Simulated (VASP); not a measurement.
# CeO2 (Fm-3m) in VASP: further runs

Runs on CeO2. Level: r2SCAN. Tasks: single point.

Everything below comes from runs of VASP 6.6.1. Logs are shortened: lines on timing, memory, paths and dates and some standing lists are left out, and cuts for length are marked.

**1. Starting point**

It takes space group Fm-3m (No. 225, cubic). The conventional cell has a = 5.364 Å, b = 5.364 Å, c = 5.364 Å, α = 90.00°, β = 90.00°, γ = 90.00°. Around Ce (site symmetry m-3m) lie 8 O at 2.32 Å. O (site symmetry -43m) is surrounded by 4 Ce at 2.32 Å.

**2. Single point, r2SCAN**

POSCAR

```
CeO2
1.0
    0.0000000000      2.6819397802      2.6819397802
    2.6819397802      0.0000000000      2.6819397802
    2.6819397802      2.6819397802      0.0000000000
Ce O
1 2
Direct
    0.0000000000      0.0000000000      0.0000000000
    0.2500000000      0.2500000000      0.2500000000
    0.7500000000      0.7500000000      0.7500000000
```

INCAR.step1

```
PREC = Accurate
ENCUT = 520
ISMEAR = 0
SIGMA = 0.05
LREAL = False
LASPH = True
NELM = 60
NBANDS = 19
GGA = PE
ALGO = Normal
EDIFF = 1E-4
LWAVE = True
LCHARG = False
```

INCAR.step2

```
PREC = Accurate
ENCUT = 520
EDIFF = 1E-7
ISMEAR = 0
SIGMA = 0.05
LREAL = False
LASPH = True
NELM = 60
ALGO = Normal
ISIF = 2
LWAVE = False
LCHARG = False
METAGGA = R2SCAN
LMIXTAU = True
NBANDS = 19
ISTART = 1
```

KPOINTS

```
regular mesh
0
Gamma
  8 8 8
```

Potentials or basis: VASP PAW PBE potentials, release 64 (Ce, O).

The run is started by

```bash
$ cat potpaw_PBE.64/Ce/POTCAR potpaw_PBE.64/O/POTCAR > POTCAR
$ cp INCAR.step1 INCAR
$ mpirun -np 1 vasp_std > vasp.out
$ cp INCAR.step2 INCAR
$ mpirun -np 1 vasp_std > vasp.out
```

OUTCAR:

```text
PREC = Accurate
   ENCUT = 520
   EDIFF = 1E-7
   ISMEAR = 0
   LREAL = False
   LASPH = True
   NELM = 60
   ISIF = 2
   METAGGA = R2SCAN
   ISTART = 1

 ion  position               nearest neighbor table
   1  0.000  0.000  0.000-   3 2.32   3 2.32   3 2.32   2 2.32   3 2.32   2 2.32   2 2.32   2 2.32

   2  0.250  0.250  0.250-   1 2.32   1 2.32   1 2.32   1 2.32
   3  0.750  0.750  0.750-   1 2.32   1 2.32   1 2.32   1 2.32

  LATTYP: Found a face centered cubic cell.
 ALAT       =     5.3638795604

  Lattice vectors:

 A1 = (   0.0000000000,   2.6819397802,   2.6819397802)
 A2 = (   2.6819397802,   0.0000000000,   2.6819397802)
 A3 = (   2.6819397802,   2.6819397802,   0.0000000000)

Analysis of symmetry for initial positions (statically):
=====================================================================
 Subroutine PRICEL returns:
 Original cell was already a primitive cell.

 Routine SETGRP: Setting up the symmetry group for a
 face centered cubic supercell.

 Subroutine GETGRP returns: Found 48 space group operations
 (whereof 48 operations were pure point group operations)
 out of a pool of 48 trial point group operations.

The static configuration has the point symmetry O_h .

Analysis of symmetry for dynamics (positions and initial velocities):
=====================================================================
 Subroutine PRICEL returns:
 Original cell was already a primitive cell.

 Routine SETGRP: Setting up the symmetry group for a
 face centered cubic supercell.

 Subroutine GETGRP returns: Found 48 space group operations
 (whereof 48 operations were pure point group operations)
 out of a pool of 48 trial point group operations.

The dynamic configuration has the point symmetry O_h .

 Subroutine INISYM returns: Found 48 space group operations
 (whereof 48 operations are pure point group operations),
 and found     1 'primitive' translations

----------------------------------------------------------------------------------------

                                     Primitive cell

  volume of cell :      38.5813

  direct lattice vectors                    reciprocal lattice vectors
     0.000000000  2.681939780  2.681939780    -0.186432225  0.186432225  0.186432225
     2.681939780  0.000000000  2.681939780     0.186432225 -0.186432225  0.186432225
     2.681939780  2.681939780  0.000000000     0.186432225  0.186432225 -0.186432225

  length of vectors
     3.792835611  3.792835611  3.792835611     0.322910086  0.322910086  0.322910086

  position of ions in fractional coordinates (direct lattice)
     0.000000000  0.000000000  0.000000000
     0.250000000  0.250000000  0.250000000
     0.750000000  0.750000000  0.750000000

  ion indices of the primitive-cell ions
   primitive index   ion index
                 1           1
                 2           2
                 3           3

----------------------------------------------------------------------------------------

 KPOINTS: regular mesh

Automatic generation of k-mesh.
 Grid dimensions read from file:
 generate k-points for:    8    8    8

 Generating k-lattice:

  Cartesian coordinates                     Fractional coordinates (reciprocal lattice)
    -0.023304028  0.023304028  0.023304028     0.125000000  0.000000000  0.000000000
     0.023304028 -0.023304028  0.023304028     0.000000000  0.125000000  0.000000000
     0.023304028  0.023304028 -0.023304028     0.000000000  0.000000000  0.125000000

  Length of vectors
     0.040363761  0.040363761  0.040363761

  Shift w.r.t. Gamma in fractional coordinates (k-lattice)
     0.000000000  0.000000000  0.000000000

 Subroutine IBZKPT returns following result:
 ===========================================

 Found     29 irreducible k-points:

 Following reciprocal coordinates:
            Coordinates               Weight
  0.000000  0.000000  0.000000      1.000000
  0.125000  0.000000  0.000000      8.000000
  0.250000  0.000000  0.000000      8.000000
  0.375000  0.000000  0.000000      8.000000
  0.500000  0.000000  0.000000      4.000000
  0.125000  0.125000  0.000000      6.000000
[... 16 lines left out ...]
  0.500000  0.250000  0.125000     48.000000
 -0.375000  0.250000  0.125000     24.000000
 [... further k-points ...]
   k-points           NKPTS =     29   k-points in BZ     NKDIM =     29   number of bands    NBANDS=     19
   number of dos      NEDOS =    301   number of ions     NIONS =      3
   total plane-waves  NPLWV =  21952
   dimension x,y,z NGX =    28 NGY =   28 NGZ =   28
   dimension x,y,z NGXF=    56 NGYF=   56 NGZF=   56
   ions per type =               1   2
   NGX,Y,Z   is equivalent  to a cutoff of  12.27, 12.27, 12.27 a.u.
   NGXF,Y,Z  is equivalent  to a cutoff of  24.55, 24.55, 24.55 a.u.
 SYSTEM =  unknown system
   PREC   = accura    normal or accurate (medium, high low for compatibility)
   ISTART =      1    job   : 0-new  1-cont  2-samecut
   ICHARG =      0    charge: 1-file 2-atom 10-const
   ISPIN  =      1    spin polarized calculation?
   LNONCOLLINEAR =      F non collinear calculations
   LSORBIT =      F    spin-orbit coupling
   LASPH  =      T    aspherical Exc in radial PAW
   ENCUT  =  520.0 eV  38.22 Ry    6.18 a.u.   7.05  7.05  7.05*2*pi/ulx,y,z
   NELM   =     60;   NELMIN=  2; NELMDL=  0     # of ELM steps
   EDIFF  = 0.1E-06   stopping-criterion for ELM
   LREAL  =      F    real-space projection
   EDIFFG = 0.1E-05   stopping-criterion for IOM
   NSW    =      0    number of steps for IOM
   IBRION =     -1    ionic relax: 0-MD 1-quasi-New 2-CG
   NFREE  =      0    steps in history (QN), initial steepest desc. (CG)
   ISIF   =      2    stress and relaxation
   ISYM   =      2    0-nonsym 1-usesym 2-fastsym
   POTIM  = 0.5000    time-step for ionic-motion
   TEBEG  =    0.0;   TEEND  =   0.0 temperature during run
   PSTRESS=    0.0 pullay stress
   NELECT =      24.0000    total number of electrons
   NUPDOWN=      -1.0000    fix difference up-down
   EMIN   =  10.00;   EMAX   =-10.00  energy-range for DOS
   EFERMI =   0.00;   METHOD = LEGACY
   ISMEAR =     0;   SIGMA  =   0.05  broadening in eV -4-tet -1-fermi 0-gaus
   EFERMI_NEDOS =   21; number of points for ismear=-14 and -15
   IALGO  =     38    algorithm
   IMIX   =      4    mixing-type and parameters
     AMIX     =   0.40;   BMIX     =  1.00
     AMIX_MAG =   1.60;   BMIX_MAG =  1.00
  volume/ion in A,a.u.               =      12.86        86.79
  Fermi-wavevector in a.u.,A,eV,Ry     =   1.397503  2.640899 26.572395  1.953016
  Thomas-Fermi vector in A             =   2.520753
   LORBIT       =      0    0 simple, 1 ext, 2 COOP (PROOUT), +10 PAW based schemes
   METAGGA = R2SCAN    functional components
   LHFCALC =     F    Hartree Fock is set to
   AEXX    =    0.0000 exact exchange contribution
   IVDW    =     0    specifies the selected vdW correction
   LEPSILON=     F    determine dielectric tensor
   LRPA    =     F    only Hartree local field effects (RPA)
 non-spin polarized calculation
 Gauss-broadening in eV      SIGMA  =   0.05
  energy-cutoff  :      520.00
  volume of cell :       38.58
 maximum number of plane-waves:      1056
   NGX = 15   NGY = 15   NGZ = 15

 number of electron      24.0000007 magnetization

 Free energy of the ion-electron system (eV)
  ---------------------------------------------------
  ext. energy  EPLUGINS =         0.00000000
  ---------------------------------------------------
  free energy    TOTEN  =       -53.98927000 eV

  energy without entropy =      -53.98927000  energy(sigma->0) =      -53.98927000

 E-fermi :   5.6939     XC(G=0): -12.2119

 val. band max:        5.3681019356   @ k =  -0.2500   0.2500   0.0000
 cond. band min:       7.6669048721   @ k =   0.5000   0.0000   0.0000
 fundamental gap:      2.2988029365
 Fermi energy:         5.6939207451

 k-point     1 :       0.0000    0.0000    0.0000
  band No.  band energies     occupation
      1     -28.1363      2.00000
      2     -11.9931      2.00000
      3     -11.1147      2.00000
      4      -9.7258      2.00000
      5      -9.7258      2.00000
      6      -9.7258      2.00000
[... 11 lines left out ...]
     18       8.7191      0.00000
     19       8.7191      0.00000

 k-point     2 :       0.1250    0.0000    0.0000
  band No.  band energies     occupation
      1     -28.0997      2.00000
      2     -12.4963      2.00000
      3     -11.2370      2.00000
      4      -9.7673      2.00000
      5      -9.7673      2.00000
      6      -9.2158      2.00000
[... 11 lines left out ...]
     18       8.6265      0.00000
     19       8.6265      0.00000

 k-point     3 :       0.2500    0.0000    0.0000
  band No.  band energies     occupation
      1     -28.0108      2.00000
      2     -13.3245      2.00000
      3     -11.5466      2.00000
      4      -9.8645      2.00000
      5      -9.8645      2.00000
      6      -8.3138      2.00000
[... 11 lines left out ...]
     18       8.5344      0.00000
     19       8.5344      0.00000

 k-point     4 :       0.3750    0.0000    0.0000
  band No.  band energies     occupation
      1     -27.9189      2.00000
      2     -13.9569      2.00000
      3     -11.8252      2.00000
      4      -9.9578      2.00000
      5      -9.9578      2.00000
      6      -7.5849      2.00000
[... 11 lines left out ...]
     18       8.5615      0.00000
     19       8.5630      0.00000

 k-point     5 :       0.5000    0.0000    0.0000
  band No.  band energies     occupation
      1     -27.8801      2.00000
      2     -14.1900      2.00000
      3     -11.9320      2.00000
      4      -9.9954      2.00000
      5      -9.9954      2.00000
      6      -7.3072      2.00000
[... 11 lines left out ...]
     18       8.5989      0.00000
     19       8.6448      0.00000

 k-point     6 :       0.1250    0.1250    0.0000
  band No.  band energies     occupation
      1     -28.0876      2.00000
      2     -12.6305      2.00000
      3     -11.2447      2.00000
      4      -9.8320      2.00000
      5      -9.8319      2.00000
      6      -9.0113      2.00000
[... 11 lines left out ...]
     18       8.6384      0.00000
     19       8.6384      0.00000

 k-point     7 :       0.2500    0.1250    0.0000
  band No.  band energies     occupation
      1     -28.0163      2.00000
      2     -13.2414      2.00000
      3     -11.5957      2.00000
      4      -9.9440      2.00000
      5      -9.7384      2.00000
      6      -8.3840      2.00000
[... 11 lines left out ...]
     18       8.4650      0.00000
     19       8.5488      0.00000

 k-point     8 :       0.3750    0.1250    0.0000
  band No.  band energies     occupation
      1     -27.9250      2.00000
      2     -13.8065      2.00000
      3     -12.1048      2.00000
      4     -10.0357      2.00000
      5      -9.5446      2.00000
      6      -7.7987      2.00000
[... 256 lines left out ...]
 k-point    20 :      -0.3750    0.3750    0.0000
  band No.  band energies     occupation
      1     -27.8004      2.00000
      2     -14.1201      2.00000
      3     -13.0930      2.00000
      4     -10.2677      2.00000
      5      -9.0542      2.00000
      6      -7.2547      2.00000
[... 11 lines left out ...]
     18       8.3714      0.00000
     19       8.9191      0.00000

 k-point    21 :       0.5000    0.5000    0.0000
  band No.  band energies     occupation
      1     -27.7931      2.00000
      2     -14.5535      2.00000
      3     -11.9125      2.00000
      4     -10.3929      2.00000
      5     -10.3929      2.00000
      6      -6.5100      2.00000
[... 11 lines left out ...]
     18       8.4323      0.00000
     19       9.0032      0.00000

 k-point    22 :       0.3750    0.2500    0.1250
  band No.  band energies     occupation
      1     -27.9434      2.00000
      2     -13.6407      2.00000
      3     -12.1295      2.00000
      4     -10.0093      2.00000
      5      -9.4769      2.00000
      6      -7.9768      2.00000
[... 11 lines left out ...]
     18       8.3611      0.00000
     19       8.5190      0.00000

 k-point    23 :       0.5000    0.2500    0.1250
  band No.  band energies     occupation
      1     -27.8683      2.00000
      2     -13.8935      2.00000
      3     -12.7603      2.00000
      4     -10.1156      2.00000
      5      -8.9978      2.00000
      6      -7.7686      2.00000
[... 11 lines left out ...]
     18       8.3734      0.00000
     19       8.6668      0.00000

 k-point    24 :      -0.3750    0.2500    0.1250
  band No.  band energies     occupation
      1     -27.8367      2.00000
      2     -13.9646      2.00000
      3     -13.0238      2.00000
      4     -10.1623      2.00000
      5      -8.7953      2.00000
      6      -7.7071      2.00000
[... 11 lines left out ...]
     18       8.3735      0.00000
     19       8.7576      0.00000

 [... further k-points ...]
[... 5 lines left out ...]
  --------------------------------------------------------------------------------------
  -------------------------------------------------------------------------------------
  Total        1.9919529      1.9919529      1.9919529      0.0000000      0.0000000     -0.0000000
  in kB       82.7203933     82.7203933     82.7203933      0.0000000      0.0000000     -0.0000000
  external PRESSURE =      82.7203933 kB  Pullay stress =       0.0000000 kB

 VOLUME and BASIS-vectors are now :
 -----------------------------------------------------------------------------
  energy-cutoff  :      520.00
  volume of cell :       38.58
      direct lattice vectors                 reciprocal lattice vectors
     0.000000000  2.681939780  2.681939780    -0.186432225  0.186432225  0.186432225
     2.681939780  0.000000000  2.681939780     0.186432225 -0.186432225  0.186432225
     2.681939780  2.681939780  0.000000000     0.186432225  0.186432225 -0.186432225

 POSITION                                       TOTAL-FORCE (eV/Angst)
 -----------------------------------------------------------------------------------
      0.00000      0.00000      0.00000         0.000000      0.000000      0.000000
      1.34097      1.34097      1.34097         0.000000     -0.000000      0.000000
      4.02291      4.02291      4.02291        -0.000000      0.000000     -0.000000
 -----------------------------------------------------------------------------------
    total drift:                                0.000000      0.000000      0.000000

  FREE ENERGIE OF THE ION-ELECTRON SYSTEM (eV)
  ---------------------------------------------------
  free  energy   TOTEN  =       -53.9892700014 eV

  energy  without entropy=      -53.9892700014  energy(sigma->0) =      -53.98927000
```

Wall time 57 s (1 thread of Intel Xeon 6975P-C (Granite Rapids), shared host); peak memory 0.19 GiB.

Results:

```yaml
Free_energy: -53.9893 eV
Pressure: 8.3 GPa
Band_gap_on_the_k_mesh: 2.30 eV, indirect (least direct gap 2.44 eV)
```

Levels at points of the mesh, in eV from the valence-band top:
| k point | band 9 | band 10 | band 11 | band 12 | band 13 | band 14 | band 15 | band 16 |
| --- | --- | --- | --- | --- | --- | --- | --- | --- |
| (0.00, 0.00, 0.00) | -4.13 | -0.67 | -0.67 | -0.67 | 2.75 | 2.75 | 2.75 | 2.93 |
| (0.50, 0.00, 0.00) | -1.34 | -1.25 | -0.82 | -0.82 | 2.30 | 2.55 | 2.55 | 2.76 |
| (0.50, 0.50, 0.00) | -1.21 | -0.90 | -0.90 | -0.69 | 2.44 | 2.47 | 2.47 | 2.64 |

Caveat: the PAW data sets were made with another functional, which shifts forces and pressure a little; spin-orbit coupling is left out, which moves the levels of the heavy elements; without U or exact exchange the f levels are misplaced, which can shift volumes.

[end of part 1 of 2]
